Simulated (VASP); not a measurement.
# BW (P1) in VASP: single point with PBEsol

Aim: the single point of BW with PBEsol.

Everything below comes from runs of VASP 6.6.1. Logs are shortened: lines on timing, memory, paths and dates and some standing lists are left out, and cuts for length are marked.

## (1) The cell of the first run

The typed cell holds 4 atoms: a = 4.550 Å, b = 4.606 Å, c = 3.047 Å, α = 88.94°, β = 89.88°, γ = 138.84°.

## (2) Single point, PBEsol (strained and its atoms moved)

Input file INCAR:

```
  PREC = Accurate
  ENCUT = 520
  EDIFF = 1E-7
  ISMEAR = 0
  SIGMA = 0.1
  LREAL = F
  LASPH = T
  NELM = 100
  ALGO = Normal
  ISIF = 2
  LWAVE = F
  LCHARG = F
  GGA = PS
  NBANDS = 25
```

Input file KPOINTS:

```
regular mesh
0
Gamma
  12 12 12
```

Input file POSCAR:

```
BW
1.0
    1.5690825632     -4.2704325403      0.0048328770
    1.6495789388      4.3004381374      0.0416457611
    0.0454983596      0.0134328490      3.0462544526
B W
2 2
Direct
    0.5251173652      0.4111470325      0.2424235730
    0.4503363747      0.5566153350      0.7251415653
    0.8643977074      0.1619858970      0.2467497290
    0.1601485528      0.8702517355      0.7856851327
```

Potentials or basis: VASP PAW PBE potentials, release 64 (B, W_sv).

The run is started by

```console
cat potpaw_PBE.64/B/POTCAR potpaw_PBE.64/W_sv/POTCAR > POTCAR
mpirun -np 1 vasp_std > vasp.out
```

OUTCAR:

```text
PREC = Accurate
   ENCUT = 520
   EDIFF = 1E-7
   ISMEAR = 0
   LREAL = F
   LASPH = T
   NELM = 100
   ISIF = 2
   GGA = PS

 ion  position               nearest neighbor table
   1  0.525  0.411  0.242-   2 1.76   2 1.83   4 2.19   3 2.27   4 2.30   4 2.33   3 2.51   3 2.52
                             4 2.55
   2  0.450  0.557  0.725-   1 1.76   1 1.83   3 2.31   3 2.32   4 2.34   3 2.35   4 2.35   3 2.47
                             4 2.60
   3  0.864  0.162  0.247-   1 2.27   2 2.31   2 2.32   2 2.35   2 2.47   1 2.51   1 2.52   4 2.76
                             4 2.77   4 2.86   4 2.89   4 2.96   4 2.99
   4  0.160  0.870  0.786-   1 2.19   1 2.30   1 2.33   2 2.34   2 2.35   1 2.55   2 2.60   3 2.76
                             3 2.77   3 2.86   3 2.89   3 2.96   3 2.99

  LATTYP: Found a triclinic cell.
 ALAT       =     4.3666799655
 B/A-ratio  =     2.4722669858
 C/A-ratio  =     2.3982568727
 COS(alpha) =     0.0001386779
 COS(beta)  =     0.3996091325
 COS(gamma) =     0.9127838028

  Lattice vectors:

 A1 = (   3.1731631424,   0.0165727481,  -2.9997758145)
 A2 = (   7.9154088480,  -4.2372870441,  -5.9947187520)
 A3 = (  -0.0105003436,   8.5440049797,  -6.0556960211)

Analysis of symmetry for initial positions (statically):
=====================================================================
 Subroutine PRICEL returns:
 Original cell was already a primitive cell.

 Routine SETGRP: Setting up the symmetry group for a
 triclinic supercell.

 Subroutine GETGRP returns: Found  1 space group operations
 (whereof  1 operations were pure point group operations)
 out of a pool of  2 trial point group operations.

The static configuration has the point symmetry C_1 .

Analysis of symmetry for dynamics (positions and initial velocities):
=====================================================================
 Subroutine PRICEL returns:
 Original cell was already a primitive cell.

 Routine SETGRP: Setting up the symmetry group for a
 triclinic supercell.

 Subroutine GETGRP returns: Found  1 space group operations
 (whereof  1 operations were pure point group operations)
 out of a pool of  2 trial point group operations.

The dynamic configuration has the point symmetry C_1 .

 Subroutine INISYM returns: Found  1 space group operations
 (whereof  1 operations are pure point group operations),
 and found     1 'primitive' translations

----------------------------------------------------------------------------------------

                                     Primitive cell

  volume of cell :      42.0046

  direct lattice vectors                    reciprocal lattice vectors
     1.569082563 -4.270432540  0.004832877     0.311862623 -0.119585488 -0.004130602
     1.649578939  4.300438137  0.041645761     0.309701424  0.113787613 -0.005127411
     0.045498360  0.013432849  3.046254453    -0.004728740 -0.001365884  0.328348637

  length of vectors
     4.549575533  4.606149500  3.046623825     0.334030008  0.329983156  0.328385527

  position of ions in fractional coordinates (direct lattice)
     0.525117365  0.411147032  0.242423573
     0.450336375  0.556615335  0.725141565
     0.864397707  0.161985897  0.246749729
     0.160148553  0.870251735  0.785685133

  ion indices of the primitive-cell ions
   primitive index   ion index
                 1           1
                 2           2
                 3           3
                 4           4

----------------------------------------------------------------------------------------

 KPOINTS: regular mesh

Automatic generation of k-mesh.
 Grid dimensions read from file:
 generate k-points for:   12   12   12

 Generating k-lattice:

  Cartesian coordinates                     Fractional coordinates (reciprocal lattice)
     0.025988552 -0.009965457 -0.000344217     0.083333333 -0.000000000 -0.000000000
     0.025808452  0.009482301 -0.000427284     0.000000000  0.083333333  0.000000000
    -0.000394062 -0.000113824  0.027362386    -0.000000000  0.000000000  0.083333333

  Length of vectors
     0.027835834  0.027498596  0.027365461

  Shift w.r.t. Gamma in fractional coordinates (k-lattice)
     0.000000000  0.000000000  0.000000000

 Subroutine IBZKPT returns following result:
 ===========================================

 Found    868 irreducible k-points:

 Following reciprocal coordinates:
            Coordinates               Weight
  0.000000  0.000000  0.000000      1.000000
  0.083333 -0.000000  0.000000      2.000000
  0.166667  0.000000  0.000000      2.000000
  0.250000 -0.000000  0.000000      2.000000
  0.333333 -0.000000 -0.000000      2.000000
  0.416667 -0.000000 -0.000000      2.000000
[... 16 lines left out ...]
  0.250000  0.166667  0.000000      2.000000
  0.333333  0.166667 -0.000000      2.000000
 [... further k-points ...]
   k-points           NKPTS =    868   k-points in BZ     NKDIM =    868   number of bands    NBANDS=     25
   number of dos      NEDOS =    301   number of ions     NIONS =      4
   total plane-waves  NPLWV =  31104
   dimension x,y,z NGX =    36 NGY =   36 NGZ =   24
   dimension x,y,z NGXF=    72 NGYF=   72 NGZF=   48
   ions per type =               2   2
   NGX,Y,Z   is equivalent  to a cutoff of  13.15, 12.99, 13.10 a.u.
   NGXF,Y,Z  is equivalent  to a cutoff of  26.31, 25.99, 26.19 a.u.
 SYSTEM =  unknown system
   PREC   = accura    normal or accurate (medium, high low for compatibility)
   ISTART =      0    job   : 0-new  1-cont  2-samecut
   ICHARG =      2    charge: 1-file 2-atom 10-const
   ISPIN  =      1    spin polarized calculation?
   LNONCOLLINEAR =      F non collinear calculations
   LSORBIT =      F    spin-orbit coupling
   LASPH  =      T    aspherical Exc in radial PAW
   ENCUT  =  520.0 eV  38.22 Ry    6.18 a.u.   8.46  8.56  5.66*2*pi/ulx,y,z
   NELM   =    100;   NELMIN=  2; NELMDL= -5     # of ELM steps
   EDIFF  = 0.1E-06   stopping-criterion for ELM
   LREAL  =      F    real-space projection
   EDIFFG = 0.1E-05   stopping-criterion for IOM
   NSW    =      0    number of steps for IOM
   IBRION =     -1    ionic relax: 0-MD 1-quasi-New 2-CG
   NFREE  =      0    steps in history (QN), initial steepest desc. (CG)
   ISIF   =      2    stress and relaxation
   ISYM   =      2    0-nonsym 1-usesym 2-fastsym
   POTIM  = 0.5000    time-step for ionic-motion
   TEBEG  =    0.0;   TEEND  =   0.0 temperature during run
   PSTRESS=    0.0 pullay stress
   NELECT =      34.0000    total number of electrons
   NUPDOWN=      -1.0000    fix difference up-down
   EMIN   =  10.00;   EMAX   =-10.00  energy-range for DOS
   EFERMI =   0.00;   METHOD = LEGACY
   ISMEAR =     0;   SIGMA  =   0.10  broadening in eV -4-tet -1-fermi 0-gaus
   EFERMI_NEDOS =   21; number of points for ismear=-14 and -15
   IALGO  =     38    algorithm
   IMIX   =      4    mixing-type and parameters
     AMIX     =   0.40;   BMIX     =  1.00
     AMIX_MAG =   1.60;   BMIX_MAG =  1.00
  volume/ion in A,a.u.               =      10.50        70.87
  Fermi-wavevector in a.u.,A,eV,Ry     =   1.525699  2.883153 31.671054  2.327757
  Thomas-Fermi vector in A             =   2.633833
   LORBIT       =      0    0 simple, 1 ext, 2 COOP (PROOUT), +10 PAW based schemes
   GGA     = PS    functional components
   LHFCALC =     F    Hartree Fock is set to
   AEXX    =    0.0000 exact exchange contribution
   IVDW    =     0    specifies the selected vdW correction
   LEPSILON=     F    determine dielectric tensor
   LRPA    =     F    only Hartree local field effects (RPA)
 non-spin polarized calculation
 Gauss-broadening in eV      SIGMA  =   0.10
  energy-cutoff  :      520.00
  volume of cell :       42.00
 maximum number of plane-waves:      1147
 NGX is ok and might be reduce to    36
   NGX = 17   NGY = 17   NGZ = 11

 number of electron      34.0000000 magnetization

 Free energy of the ion-electron system (eV)
  ---------------------------------------------------
  ext. energy  EPLUGINS =         0.00000000
  ---------------------------------------------------
  free energy    TOTEN  =       -42.93621143 eV

  energy without entropy =      -42.92831357  energy(sigma->0) =      -42.93226250

 E-fermi :  11.7897     XC(G=0): -13.7242

 val. band max:       11.7844262461   @ k =   0.5000   0.5000   0.1667
 cond. band min:      11.7906580847   @ k =  -0.3333  -0.2500   0.3333
 fundamental gap:      0.0062318386
 Fermi energy:        11.7897290874

 k-point     1 :       0.0000    0.0000    0.0000
  band No.  band energies     occupation
      1     -62.8202      2.00000
      2     -62.7126      2.00000
      3     -27.4815      2.00000
      4     -27.1582      2.00000
      5     -27.0207      2.00000
      6     -26.8840      2.00000
[... 17 lines left out ...]
     24      18.7861      0.00000
     25      18.9401      0.00000

 k-point     2 :       0.0833   -0.0000    0.0000
  band No.  band energies     occupation
      1     -62.8179      2.00000
      2     -62.7139      2.00000
      3     -27.4770      2.00000
      4     -27.1783      2.00000
      5     -27.0139      2.00000
      6     -26.8954      2.00000
[... 17 lines left out ...]
     24      18.5180      0.00000
     25      18.7374      0.00000

 k-point     3 :       0.1667    0.0000    0.0000
  band No.  band energies     occupation
      1     -62.8114      2.00000
      2     -62.7178      2.00000
      3     -27.4677      2.00000
      4     -27.2301      2.00000
      5     -26.9950      2.00000
      6     -26.9220      2.00000
[... 17 lines left out ...]
     24      17.8598      0.00000
     25      18.4441      0.00000

 k-point     4 :       0.2500   -0.0000    0.0000
  band No.  band energies     occupation
      1     -62.8014      2.00000
      2     -62.7241      2.00000
      3     -27.4640      2.00000
      4     -27.2948      2.00000
      5     -26.9742      2.00000
      6     -26.9374      2.00000
[... 17 lines left out ...]
     24      17.8135      0.00000
     25      18.7091      0.00000

 k-point     5 :       0.3333   -0.0000   -0.0000
  band No.  band energies     occupation
      1     -62.7891      2.00000
      2     -62.7327      2.00000
      3     -27.4742      2.00000
      4     -27.3537      2.00000
      5     -26.9680      2.00000
      6     -26.9103      2.00000
[... 17 lines left out ...]
     24      17.9429      0.00000
     25      19.3392      0.00000

 k-point     6 :       0.4167   -0.0000   -0.0000
  band No.  band energies     occupation
      1     -62.7765      2.00000
      2     -62.7426      2.00000
      3     -27.4915      2.00000
      4     -27.3938      2.00000
      5     -26.9533      2.00000
      6     -26.8703      2.00000
[... 17 lines left out ...]
     24      17.8413      0.00000
     25      19.3659      0.00000
[... 393 lines left out ...]
 k-point    21 :       0.0833    0.1667    0.0000
  band No.  band energies     occupation
      1     -62.8044      2.00000
      2     -62.7210      2.00000
      3     -27.4781      2.00000
      4     -27.2860      2.00000
      5     -26.9976      2.00000
      6     -26.9482      2.00000
[... 17 lines left out ...]
     24      17.6980      0.00000
     25      18.8566      0.00000

 k-point    22 :       0.1667    0.1667    0.0000
  band No.  band energies     occupation
      1     -62.7943      2.00000
      2     -62.7274      2.00000
      3     -27.4955      2.00000
      4     -27.3329      2.00000
      5     -27.0120      2.00000
      6     -26.9278      2.00000
[... 17 lines left out ...]
     24      18.1468      0.00000
     25      19.1464      0.00000

 k-point    23 :       0.2500    0.1667    0.0000
  band No.  band energies     occupation
      1     -62.7826      2.00000
      2     -62.7365      2.00000
      3     -27.5149      2.00000
      4     -27.3620      2.00000
      5     -27.0092      2.00000
      6     -26.8913      2.00000
[... 17 lines left out ...]
     24      18.0762      0.00000
     25      18.7731      0.00000

 k-point    24 :       0.3333    0.1667   -0.0000
  band No.  band energies     occupation
      1     -62.7708      2.00000
      2     -62.7474      2.00000
      3     -27.5220      2.00000
      4     -27.3692      2.00000
      5     -26.9870      2.00000
      6     -26.8526      2.00000
[... 17 lines left out ...]
     24      17.3780      0.00000
     25      19.1599      0.00000

 [... further k-points ...]

------------------------ aborting loop because EDIFF is reached ----------------------------------------

  FORCE on cell =-STRESS in cart. coord.  units (eV):
  Direction    XX          YY          ZZ          XY          YZ          ZX
  --------------------------------------------------------------------------------------
  -------------------------------------------------------------------------------------
  Total       -2.1385590     -1.0338888      0.6118560     -1.0142336     -0.2250962     -1.0755703
  in kB      -81.5708182    -39.4355045     23.3379567    -38.6857990     -8.5858176    -41.0253568
  external PRESSURE =     -32.5561220 kB  Pullay stress =       0.0000000 kB

 VOLUME and BASIS-vectors are now :
 -----------------------------------------------------------------------------
  energy-cutoff  :      520.00
  volume of cell :       42.00
      direct lattice vectors                 reciprocal lattice vectors
     1.569082563 -4.270432540  0.004832877     0.311862623 -0.119585488 -0.004130602
     1.649578939  4.300438137  0.041645761     0.309701424  0.113787613 -0.005127411
     0.045498360  0.013432849  3.046254453    -0.004728740 -0.001365884  0.328348637

 POSITION                                       TOTAL-FORCE (eV/Angst)
 -----------------------------------------------------------------------------------
      1.51320     -0.47111      0.75814         1.576747     -0.351006      0.418314
      1.65779      0.48030      2.23432         0.299850      0.831928      1.100638
      1.63475     -2.99143      0.76259        -0.753964     -0.650389      0.190817
      1.72258      3.06911      2.43041        -1.122632      0.169468     -1.709769
 -----------------------------------------------------------------------------------
    total drift:                                0.000031     -0.000057     -0.000105

  FREE ENERGIE OF THE ION-ELECTRON SYSTEM (eV)
  ---------------------------------------------------
  free  energy   TOTEN  =       -42.9362114319 eV

  energy  without entropy=      -42.9283135702  energy(sigma->0) =      -42.93226250
```

Wall time 10 min (1 thread of Intel Xeon Platinum 8559C (Emerald Rapids), shared host); peak memory 0.79 GiB.

What came out:

- Free energy: -42.9362 eV
- Pressure: -3.3 GPa
- Largest force: 2.052 eV/Å
- Band gap on the k mesh: zero (bands 17 and 18 overlap by 3.52 eV)

Forces in eV/Å, atoms in the order of the input:
```
B    1.577 -0.351  0.418
B    0.300  0.832  1.101
W   -0.754 -0.650  0.191
W   -1.123  0.169 -1.710
```

Caveat: the cell differs from its parent crystal (strained and its atoms moved); the stress differs along the axes, from -8 to 2 GPa; the PAW data sets were made with another functional, which shifts forces and pressure a little; spin-orbit coupling is left out, which moves the levels of the heavy elements.
